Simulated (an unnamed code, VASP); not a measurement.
# Cross-check of HfS2 between VASP and the unnamed code

Wanted: the spread between two codes on one cell, functional and k mesh. The cell is taken from a series of runs on this material, whose earlier steps may have relaxed, scaled, displaced or heated it; both programs get it as it stands.

Main program and level: unnamed code; plane waves, with VASP 6.6.1 beside it; PBEsol.

### Step 1. The structure

The structure is trigonal, space group P-3m1 (No. 164). The conventional cell has a = 3.593 Å, b = 3.593 Å, c = 5.948 Å, α = 90.00°, β = 90.00°, γ = 120.00°. Nearest to Hf lie 6 S at 2.53 Å. Nearest to S lie 3 Hf at 2.53 Å. Farther neighbours and most contacts between anions are not listed.

As a file:

```xyz
3
Lattice="3.5930 0.0000 0.0000 -1.7965 3.1116 0.0000 0.0000 0.0000 5.9482" Properties=species:S:1:pos:R:3 pbc="T T T"
Hf    0.0000    0.0000    0.0000
S     1.7965    1.0372    4.4988
S     0.0000    2.0744    1.4494
```

### Step 2. VASP: relaxation of cell and atoms, PBEsol

The relaxed volume is the usual yardstick between codes: in a stiff, nearly cubic crystal its relative difference is about their pressure difference at one cell divided by the bulk modulus.

Lines of VASP's logs that name or quote its potential files are left out.

Input file INCAR:

```
SYSTEM = HfS2
PREC = Accurate
ENCUT = 500
EDIFF = 1E-07
NELM = 120
ISMEAR = 0
SIGMA = 0.01
LREAL = .FALSE.
ALGO = Normal
GGA = PS
NBANDS = 17
LASPH = .TRUE.
LORBIT = 11
LWAVE = .FALSE.
LCHARG = .FALSE.
ISIF = 3
IBRION = 2
NSW = 80
EDIFFG = -0.005
GGA_COMPAT = .FALSE.
NELMIN = 4
EFERMI = MIDGAP
```

Input file POSCAR:

```
HfS2
1.0
    3.5929670000      0.0000000000      0.0000000000
   -1.7964840000      3.1116010000      0.0000000000
    0.0000000000      0.0000000000      5.9481900000
Hf S
1 2
Direct
    0.0000000000      0.0000000000      0.0000000000
    0.6666666667      0.3333333333      0.7563335233
    0.3333333333      0.6666666667      0.2436664767
```

Input file KPOINTS:

```
Automatic mesh
0
Gamma
9 9 6
0 0 0
```

Potentials, in the order of the species: Hf_pv and S (PBE family, release 64).

Launch:

```bash
$ mpirun -np 1 vasp_std
```

Numbers of over 12 decimals in the logs are rounded to 6 here.

Output:

```text
[banner, memory and clock lines left out]
running    1 mpi-ranks, on    1 nodes
 distrk:  each k-point on    1 cores,    1 groups
 distr:  one band on    1 cores,    1 groups

 POSCAR found type information on POSCAR HfS
 POSCAR found :  2 types and       3 ions
|                                                                             |
|               ----> ADVICE to this user running VASP <----                  |
|                                                                             |
|     You enforced a specific xc type in the INCAR file but a different       |
|     [... a line on the potential file left out ...]
|     I HOPE YOU KNOW WHAT YOU ARE DOING!                                     |
|                                                                             |

 LDA part: xc-table for (Slater+PW92), standard interpolation
 POSCAR, INCAR and KPOINTS ok, starting setup
 FFT: planning ... GRIDC
 FFT: planning ... GRID_SOFT
 FFT: planning ... GRID
 WAVECAR not read
 entering main loop
       N       E                     dE             d eps       ncg     rms          rms(c)
DAV:   1     0.907426089041E+02    0.90743E+02   -0.10751E+04  2124   0.111E+03
DAV:   2    -0.203267625424E+02   -0.11107E+03   -0.10830E+03  2772   0.241E+02
DAV:   3    -0.256284594039E+02   -0.53017E+01   -0.52865E+01  2809   0.463E+01
DAV:   4    -0.256928095225E+02   -0.64350E-01   -0.64310E-01  2945   0.591E+00
DAV:   5    -0.256941006857E+02   -0.12912E-02   -0.12910E-02  2975   0.776E-01    0.521E+01
DAV:   6    -0.241848966670E+02    0.15092E+01   -0.41077E+00  2450   0.988E+00    0.378E+01
DAV:   7    -0.241285496454E+02    0.56347E-01   -0.16370E+00  2802   0.740E+00    0.319E+00
DAV:   8    -0.240678703179E+02    0.60679E-01   -0.26572E-01  2534   0.301E+00    0.193E+00
DAV:   9    -0.240648249414E+02    0.30454E-02   -0.29807E-02  2821   0.102E+00    0.699E-01
DAV:  10    -0.240649272036E+02   -0.10226E-03   -0.27944E-03  2567   0.288E-01    0.318E-01
DAV:  11    -0.240649759392E+02   -0.48736E-04   -0.20056E-04  2888   0.906E-02    0.270E-01
DAV:  12    -0.240649553964E+02    0.20543E-04   -0.70705E-05  2525   0.461E-02    0.243E-02
DAV:  13    -0.240649574030E+02   -0.20066E-05   -0.61638E-06  2836   0.152E-02    0.643E-03
DAV:  14    -0.240649575290E+02   -0.12595E-06   -0.31585E-07  2812   0.336E-03    0.426E-03
DAV:  15    -0.240649575545E+02   -0.25499E-07   -0.94993E-08  2081   0.184E-03
   1 F= -.24064958E+02 E0= -.24064958E+02  d E =-.240650E+02
[...]
2 F= -.24064502E+02 E0= -.24064502E+02  d E =0.455311E-03
[...]
3 F= -.24065411E+02 E0= -.24065411E+02  d E =-.453929E-03
[...]
4 F= -.24065411E+02 E0= -.24065411E+02  d E =-.453819E-03
 curvature:  -0.21 expect dE=-0.153E-05 dE for cont linesearch -0.108E-06
 ZBRENT: accuracy reached
 trial: gam=-0.01206 g(F)=  0.334E-05 g(S)=  0.405E-05 ort = 0.336E-04 (trialstep = 0.881E+00)
 search vector abs. value=  0.690E-05
 bond charge predicted
       N       E                     dE             d eps       ncg     rms          rms(c)
DAV:   1    -0.240654196385E+02   -0.82222E-05   -0.27859E-04  2168   0.106E-01    0.228E-02
DAV:   2    -0.240654167124E+02    0.29261E-05   -0.18327E-05  2791   0.243E-02    0.117E-02
DAV:   3    -0.240654162002E+02    0.51223E-06   -0.10018E-06  2687   0.648E-03    0.734E-03
DAV:   4    -0.240654159063E+02    0.29387E-06   -0.59504E-07  2806   0.518E-03    0.220E-03
DAV:   5    -0.240654159339E+02   -0.27581E-07   -0.34380E-08  1160   0.136E-03
   5 F= -.24065416E+02 E0= -.24065416E+02  d E =-.456002E-05
 trial-energy change:   -0.000005  1 .order   -0.000005   -0.000006   -0.000004
 step:   2.1478(harm=  2.1478)  dis= 0.00068  next Energy=   -24.065419 (dE=-0.750E-05)
 reached required accuracy - stopping structural energy minimisation
```

From OUTCAR (step 2):

```text
ion  position               nearest neighbor table
   1  0.000  0.000  0.000-   2 2.53   3 2.53   3 2.53   2 2.53   2 2.53   3 2.53
   2  0.667  0.333  0.756-   1 2.53   1 2.53   1 2.53
   3  0.333  0.667  0.244-   1 2.53   1 2.53   1 2.53

  LATTYP: Found a hexagonal cell.
 ALAT       =     3.5929670000
 C/A-ratio  =     1.6555092212

 Subroutine GETGRP returns: Found 12 space group operations
 (whereof 12 operations were pure point group operations)

The static configuration has the point symmetry D_3d.

 Found     62 irreducible k-points:

   k-points           NKPTS =     62   k-points in BZ     NKDIM =     62   number of bands    NBANDS=     17

   dimension x,y,z NGX =    28 NGY =   28 NGZ =   48
   dimension x,y,z NGXF=    56 NGYF=   56 NGZF=   96

   ENCUT  =  500.0 eV  36.75 Ry    6.06 a.u.   6.55  6.55 10.84*2*pi/ulx,y,z

   NELECT =      22.0000    total number of electrons

 k-points in reciprocal lattice and weights: Automatic mesh
   0.00000000  0.00000000  0.00000000       0.002
   0.11111111 -0.00000000  0.00000000       0.012
   0.22222222  0.00000000  0.00000000       0.012
   0.33333333  0.00000000  0.00000000       0.012
   0.44444444  0.00000000  0.00000000       0.012
   0.11111111  0.11111111  0.00000000       0.012
   0.22222222  0.11111111  0.00000000       0.025
   0.33333333  0.11111111  0.00000000       0.025
   0.44444444  0.11111111  0.00000000       0.012
[...]
0.33333333  0.22222222  0.50000000       0.025
   0.33333333  0.33333333  0.50000000       0.004

 average (electrostatic) potential at core
       1 -38.7574       2 -87.2385       3 -87.2385

 E-fermi :   3.7482

 k-point     1 :       0.0000    0.0000    0.0000
  band No.  band energies     occupation
    ...
      7       0.5004      2.00000
      8       0.5004      2.00000
      9       3.2134      2.00000
     10       3.2596      2.00000
     11       3.2596      2.00000
     12       5.2263      0.00000
     13       5.2263      0.00000
     14       5.7786      0.00000
     15       8.7652      0.00000
     16       8.7652      0.00000
    ...

 k-point     2 :       0.1111   -0.0000    0.0000
  band No.  band energies     occupation
    ...
      7       0.3041      2.00000
      8       0.5781      2.00000
      9       2.3510      2.00000
     10       2.8990      2.00000
     11       3.2548      2.00000
     12       5.2186      0.00000
     13       5.6575      0.00000
     14       6.0162      0.00000
     15       8.3175      0.00000
     16       8.7455      0.00000
    ...

 k-point     3 :       0.2222    0.0000    0.0000
  band No.  band energies     occupation
    ...
      7       0.0036      2.00000
      8       0.7404      2.00000
      9       0.8545      2.00000
     10       2.3590      2.00000
     11       2.9484      2.00000
     12       4.8987      0.00000
     13       6.3578      0.00000
     14       6.5491      0.00000
     15       8.6183      0.00000
     16       8.9181      0.00000
    ...

  Total       -0.0077251     -0.0077251     -0.0038146      0.0000000      0.0000000     -0.0000000
  in kB       -0.1868733     -0.1868734     -0.0922762      0.0000000      0.0000000     -0.0000000
  external PRESSURE =      -0.1553410 kB  Pullay stress =       0.0000000 kB

  energy-cutoff  :      500.00
  volume of cell :       66.23
      direct lattice vectors                 reciprocal lattice vectors
     3.587675777  0.000000001 -0.000000000     0.278731988  0.160926017  0.000000000
    -1.793838387  3.107018664  0.000000000    -0.000000000  0.321851945  0.000000000
    -0.000000000 -0.000000000  5.941711347     0.000000000 -0.000000000  0.168301680

 POSITION                                       TOTAL-FORCE (eV/Angst)
 -----------------------------------------------------------------------------------
      3.58768      0.00000      5.94171         0.000000     -0.000000      0.000000
      1.79384      1.03567      4.49472         0.000000      0.000000     -0.003650
     -0.00000      2.07135      1.44699        -0.000000     -0.000000      0.003650
 -----------------------------------------------------------------------------------
    total drift:                                0.000000     -0.000000      0.000000

  FREE ENERGIE OF THE ION-ELECTRON SYSTEM (eV)
  ---------------------------------------------------
  free  energy   TOTEN  =       -24.0654159339 eV

  energy  without entropy=      -24.0654159339  energy(sigma->0) =      -24.06541593

 reached required accuracy - stopping structural energy minimisation

 total charge
# of ion       s       p       d       tot
------------------------------------------
    1        0.316   6.555   1.487   8.358
    2        1.337   2.411   0.000   3.748
    3        1.337   2.411   0.000   3.748
--------------------------------------------------
tot          2.990  11.376   1.487  15.854

[... 3 further parts left out ...]
```

CONTCAR:

```
HfS2
   1.00000000000000
     3.5876757766830023    0.0000000008499028   -0.0000000000000000
    -1.7938383868691332    3.1070186644269580    0.0000000000000000
    -0.0000000000000000   -0.0000000000000000    5.9417113474864767
  Hf              S
     1     2
Direct
     1.0000000000000000    0.0000000000000000    1.0000000000000000
     0.6666666667000030    0.3333333332999970    0.7564685296473982
     0.3333333332999970    0.6666666667000030    0.2435314703526018
```

The run keeps the 12 symmetry operations of its start, so it cannot find a distortion of lower symmetry.

### Step 3. The unnamed code: relaxation of cell and atoms, PBEsol

The unnamed code runs on its PAW soft_1 files.

The same cell, functional and mesh now go to the unnamed code, which takes its cutoff from its data sets.

Input file input.yaml:

```yaml
crystal:
  lattice:
    - [3.592967257, 0.0, 0.0]
    - [-1.7964836285, 3.1116009196, 0.0]
    - [0.0, 0.0, 5.9481900939]
  atoms:
    - { symbol: Hf, position: [0.0, 0.0, 0.0] }
    - { symbol: S, position: [0.6666666667, 0.3333333333, 0.7563335256] }
    - { symbol: S, position: [0.3333333333, 0.6666666667, 0.2436664744] }
kpoints:
  mp_grid: { grid: [9, 9, 6] }
hamiltonian:
  xc: pbesol
  pseudopotentials: { kind: paw, paw: { folder: soft_1 }, xc_functional: pbe }
scf:
  occupations: { method: fixed }
  lower_state_search: "off"
output:
  forces: true
  stress: true
  eigenvalues: true
relax:
  adjacent_minimum: "off"
  f_tol: 0.001
  max_steps: 60
  cell: { stress_tol: 0.01 }
```

Launch:

```bash
$ dft run input.yaml --threads 18 --pin off --max-ram 92160MiB --backend cuda --events-out ev --progress --plain --runs-dir out --max-vram 78GiB
```

Output:

```text
Engine: dft, aarch64-unknown-linux-gnu
Pseudopotentials: kind: paw
Pseudopotential: Hf, paw, valence charge 26, recommended cutoff 420 eV (normal), soft_1/Hf.paw
Pseudopotential: S, paw, valence charge 6, recommended cutoff 420 eV (normal), soft_1/S.paw
Functional definition: PBEsol
  exchange = pbesol_x
  correlation = pbesol_c
[...]
Crystal: 3 atoms, lattice volume = 66.500 Å³
Basis set: ecut = 420 eV, 1291 PW (Γ), exchange–correlation on 50×50×80 points (8 copies of the dense FFT grid, shifted against one another)
Bands: 23, of which v1, the nominal top of the filled ones, is band 19 counted from 1 (18 counted from 0)
Symmetry: 12 space group operations
Space group: P-3m1 (ITA 164), of the structure as read, at distance tolerance 4.1e-5 Å
k-points: 62 of 486
Non-local potential: Hf, projectors of the file, l = 0: 3, l = 1: 2, l = 2: 2, l = 3: 3
Non-local potential: S, projectors of the file, l = 0: 2, l = 1: 2, l = 2: 1
PAW form: soft (Blöchl's): semilocal exchange-correlation on the pseudo side does not see the compensation charge
PAW frozen core: Hf, regenerated for the run's functional, and the local potential with it (the file was generated under x = pbe(κ = 0.804, μ = 0.219515), c = pbe(β = 0.066725))
PAW frozen core: S, regenerated for the run's functional, and the local potential with it (the file was generated under x = pbe(κ = 0.804, μ = 0.219515), c = pbe(β = 0.066725))
PAW one-centre angular grid: Hf, 590 points (default); XC on 64 Gauss nodes
PAW one-centre angular grid: S, 110 points (default); XC on 64 Gauss nodes
Initial density: superposition of atomic densities (chi_scale 0.1, normalization cell, long waves kept (reshape's long-wave potential 0.08 eV rms))
Initial wavefunctions: pseudopotential atomic-orbital guess
[...]
Functional: x = pbesol(κ = 0.804, μ = 0.123457), c = pbesol(β = 0.046)
SCF iter   1: F=—  HF=-17375.164731 eV  |F-HF|=—  |Δ(HF+E_count)|=         —  Δρ=6.37e-2  dr2=8.48e0  ethr=3.10e-3  ⟨swp⟩=4.2  Hψ=5696  notcnv=0  defer=112
preconditioner: auto → Resta (q_TF=auto, 2.485 Å⁻¹)  ε∞=5.1  [insulator: Δε(μ)=0.342 eV  Ē_g=12.357 eV  n_scr=22 (ndim 8)  ℏωp=24.9 eV  f_vac=0.027  ε∞_Penn≈5.1]
SCF iter   2: F=—  HF=-17373.564149 eV  |F-HF|=—  |Δ(HF+E_count)|=    1.60e0  Δρ=2.34e-2  dr2=6.22e-1  ethr=3.10e-3  ⟨swp⟩=3.2  Hψ=3431  notcnv=0  defer=100
[...]
SCF iter   9: F=-17373.347997 eV  HF=-17373.347997 eV  |F-HF|=8.19e-8  |Δ(HF+E_count)|=   1.03e-6  Δρ=8.33e-6  dr2=5.64e-8  ethr=2.63e-10  ⟨swp⟩=9.1  Hψ=9390  notcnv=0
SCF 1 converged in 9 iterations: F = -17373.347997 eV  dr2 = 5.64e-8
  greatest PAW one-centre occupation: 0.998 electrons in one spin orbital (limit 2), on the Hf atom at site 0 (counted from 0), in its partial waves of l = 0
relax step   1: F+E_penalty+E_count = -17373.34799719 eV  Δ(F+E_penalty+E_count) = +0.000e0 eV  max|allowed force component| = 1.150e-3 eV/Å  Δτ_max = 0.0000 Å  P = -0.006 GPa  Ω = 66.500 Å³  (9 SCF iters, dr2 threshold 1.00e-7 eV, accepted)
[...]
relax step   2: F+E_penalty+E_count = -17373.34799844 eV  Δ(F+E_penalty+E_count) = -1.246e-6 eV  max|allowed force component| = 1.571e-3 eV/Å  Δτ_max = 0.0001 Å  P = +0.001 GPa  Ω = 66.496 Å³  energy of the carried Pulay correction = +8.623e-7 eV  (5 SCF iters, dr2 threshold 6.27e-10 eV, accepted)
[...]
relax step   3: F+E_penalty+E_count = -17373.34800190 eV  Δ(F+E_penalty+E_count) = -3.470e-6 eV  max|allowed force component| = 3.737e-4 eV/Å  Δτ_max = 0.0003 Å  P = -0.000 GPa  Ω = 66.484 Å³  energy of the carried Pulay correction = +3.814e-6 eV  (6 SCF iters, dr2 threshold 1.54e-10 eV, accepted)
[...]
relax step   4: F+E_penalty+E_count = -17373.34799785 eV  Δ(F+E_penalty+E_count) = +4.056e-6 eV  max|allowed force component| = 3.769e-4 eV/Å  Δτ_max = 0.0000 Å  P = -0.000 GPa  Ω = 66.484 Å³  stress off target by 8.26e-4 GPa  SCF on the basis re-selected at this cell (its energy is not comparable with the rows above)  (10 SCF iters)
basis re-selected at this cell: Δ(F+E_penalty+E_count) = +4.056e-6 eV, ΔP = -0.000 GPa vs the last step (what re-selecting the basis moved, of the pressure what is left beyond the Pulay correction that the steps carried, after the strain that the cell walked since its last selection, with what the two solves' SCF thresholds leave and, on support functions, any second-order correction that the steps lacked; it is no m [...]
SCF converged after 10 iterations
Free energy (F): -17373.347998 eV
Harris-Foulkes:  -17373.347998 eV  (|F-HF|=3.64e-12)
Internal energy: -17373.347998 eV  (E = F + TS)
E sigma→0 (E₀):  -17373.347998 eV
Fermi energy:    8.441531 eV
--- Per-component energies (eV) ---
  E_band       = -229.733103
  E_kinetic    = 616.980082
  E_local      = -9557.295122  (includes V_loc(G=0)·N_el)
  E_nonlocal   = 137.265987
  E_hartree    = 4537.329393
  E_xc         = -440.157951
  E_vxc        = -419.159322  (∫ρ·V_xc dr)
  E_paw        = -8761.494030  (= ΣΔE_a)
  E_vpaw       = -82.183615  (= ΣTr[D̂ρ^β])
  E_aug_tail   = 0.000090  (compensation charges beyond the density's cutoff)
  E_ewald      = -3907.351402
  E_core_change = 1.374955  (= ΣΔE_core)
  E_smearing   = -0.000000  (= −TS)
  E_closure    = -0.000000  (closes the sum)
  Σ components = -17373.347998   (vs F -17373.347998, Δ=0.00e0)
--- Forces (eV/Å), atoms counted from 1 ---
  atom   1  Hf     0.00000000     0.00000000     0.00000000
  atom   2  S      0.00000000     0.00000000    -0.00037690
  atom   3  S     -0.00000000    -0.00000000     0.00037690
  max |Σ_I F_I| component: 2.78e-17 eV/Å
--- Stress (GPa, compression-positive) ---
       -0.000034       0.000000      -0.000000
        0.000000      -0.000034       0.000000
       -0.000000       0.000000      -0.000826
  P = ⅓ Tr σ = -0.0003 GPa (-0.003 kbar)
--- Band table (eV; the first three rows and the last of 62) ---
  k-point 0: bands = [... 15 lower, 5.6653, 8.4066, 8.4408, 8.4408, 10.3814, 10.3814, 10.9383, 13.8857]
  k-point 1: bands = [... 15 lower, 5.6740, 7.9524, 8.4100, 8.4100, 10.3717, 10.3717, 11.0852, 13.9854]
  k-point 2: bands = [... 15 lower, 5.6916, 7.0809, 8.3490, 8.3490, 10.3519, 10.3519, 11.2420, 14.1878]
  k-point 61: bands = [... 15 lower, 4.6500, 6.2094, 6.5694, 6.5694, 11.2280, 11.7465, 11.7465, 14.7439]
--- Relaxed structure (3 steps of the walk, 3 accepted, 1 SCFs on fresh bases) ---
  F+E_penalty+E_count = -17373.34799785 eV   max|allowed force component| = 3.769e-4 eV/Å   (the final SCF, on the basis selected at the relaxed cell)
  cell:  # Å, volume = 66.4842 Å³
    - [3.593102, 0, -1.2723019709746823e-19]
    - [-1.796551, 3.111718, 0]
    - [-2.1063075276762346e-19, 0, 5.946323]
  atoms:
    - { symbol: Hf, position: [0, 0, 0.0] }
    - { symbol: S, position: [0.666667, 0.333333, 0.756291] }
    - { symbol: S, position: [0.333333, 0.666667, 0.243709] }
```

Run time: 3 s. Hardware: 1 × NVIDIA GB200 (shared by up to 2 runs) with 18 threads of Arm Neoverse V2, shared host; peak memory 1.1 GiB.

In the SCF lines HF is the Harris–Foulkes energy and dr2 the Hartree energy of the density residual, in eV; the loop may stop once dr2 is under the threshold and the program's other checks hold. Hψ counts applications of the Hamiltonian.

### Step 4. Comparison

Known differences besides the potentials themselves: fixed occupations in the unnamed code, narrow Gaussian smearing in VASP; the data sets hold 38 valence electrons in the unnamed code (on its PAW soft_1 files) and 22 in VASP; the cutoff is 420 eV in the unnamed code and 500 eV in VASP; the unnamed code makes its cores anew for this functional, VASP keeps those of its PBE data sets; the unnamed code adds a Pulay correction to the stress that steers its cell, VASP none. Total energies have different zeros and are not compared.

Compared:

| quantity | unnamed code | VASP | difference |
| --- | --- | --- | --- |
| volume (Å³) | 66.48 | 66.23 | +0.38 % |
| edge a after relaxation, in the typed setting (Å) | 3.593 | 3.588 | +0.15 % |
| edge c after relaxation, in the typed setting (Å) | 5.946 | 5.942 | +0.08 % |

### Step 5. Results

- difference in volume (relaxation of cell and atoms, PBEsol): 0.38 %

What this shows: The difference in volume is 0.38 % (relaxation of cell and atoms, PBEsol), within the 1.2 % picked in this series as the mark of a large difference, as far as the stopping tolerances let one tell. The data sets hold unlike numbers of valence electrons (38 in the unnamed code and 22 in VASP), so part of the differences may come from the potentials. Such differences can come from data sets, numerical settings and the points named under the comparisons, not from the functional's error against experiment.

[Lines on the potential files, build, host, timing and source positions are cut from VASP's logs without a mark.]

[Logs are printed without paths, hosts, clocks, repeated set-up lines and the standing remarks that a program may print on its own settings, such as how far it seeks lower states.]

[Hosts, paths, dates, database ids (printed as entryN), source tags and the programs' standing remarks are cut or masked in the printed files.]

[VASP runs that did not converge can be left out without a line of their own.]
